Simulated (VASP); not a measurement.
The system is SbRuSe.

```
Sb Ru Se
1.0
     6.43342    0.00000    0.00000
     0.00000    6.36899    0.00000
    -2.53184    0.00000    5.95680
Sb Ru Se
4 4 4
Direct
  0.14448 0.36526 0.37671
  0.85552 0.86526 0.12329
  0.85552 0.63474 0.62329
  0.14448 0.13474 0.87671
  0.28738 0.99538 0.29997
  0.71262 0.49538 0.20003
  0.71262 0.00462 0.70003
  0.28738 0.50462 0.79997
  0.34880 0.63490 0.18061
  0.65120 0.13490 0.31939
  0.65120 0.36510 0.81939
  0.34880 0.86510 0.68061
```

The cell comes from a database or a generator and needn't be the stable form of this composition.

| Quantity | Value |
| --- | --- |
| Program | VASP 6.6.1 |
| Task | relaxation of cell and atoms |
| Functional | LDA |
| Potentials or basis | VASP PAW LDA potentials, release 64 (Sb, Ru_pv, Se) |
| Cutoff | 600 eV |
| k mesh | 6 × 4 × 6 |
| Occupations | gaussian, width 0.03 eV |
| Spin | no spin polarisation |

At the start: pressure -7.6 GPa; volume 20.34 Å³/atom.

Question: Where does the relaxation end?

Answer: Over 14 steps the energy falls by 29.2 meV/atom and the volume is 19.20 Å³/atom (-5.6 %); space group P2_1/c (No. 14, to 0.05 Å).

The path:
```csv
step,energy change (eV),largest force (eV/Å),pressure (GPa),volume (Å³)
1,0.0000,0.2666,-7.62,244.08
2,0.5608,0.8209,16.32,211.48
3,-0.3439,0.1401,-0.21,230.85
4,-0.3441,0.1403,-0.03,230.58
5,-0.3440,0.1408,0.14,230.31
6,-0.3488,0.0476,0.17,230.14
7,-0.3490,0.0450,0.17,230.08
8,-0.3494,0.0230,-0.26,230.70
9,-0.3495,0.0296,-0.12,230.49
10,-0.3498,0.0188,-0.01,230.32
11,-0.3498,0.0204,0.00,230.30
12,-0.3499,0.0105,0.03,230.26
13,-0.3499,0.0111,0.03,230.25
14,-0.3500,0.0079,-0.04,230.35
```

Final structure:
```xyz
12
Lattice="6.3156 0.0000 -0.0130 0.0000 6.2498 0.0000 -2.4975 0.0000 5.8410" Properties=species:S:1:pos:R:3 pbc="T T T"
Sb   -0.0257    2.2746    2.1992
Sb    5.0926    5.3995    0.7083
Sb    3.8438    3.9752    3.6288
Sb   -1.2745    0.8503    5.1197
Ru    1.0710    6.2102    1.7499
Ru    3.9958    3.0853    1.1576
Ru    2.7471    0.0396    4.0781
Ru   -0.1777    3.1645    4.6705
Se    1.7523    3.9694    1.0534
Se    3.3145    0.8445    1.8541
Se    2.0658    2.2804    4.7746
Se    0.5036    5.4053    3.9739
```

Run time: the LDA cell relaxation behind this (12 atoms in its input) took 21 min of wall time on 4 MPI ranks of Intel Xeon 6975P-C (Granite Rapids). Launch command: `mpirun -np 4 vasp_std > vasp.out`. The host was shared, so the time is rough.
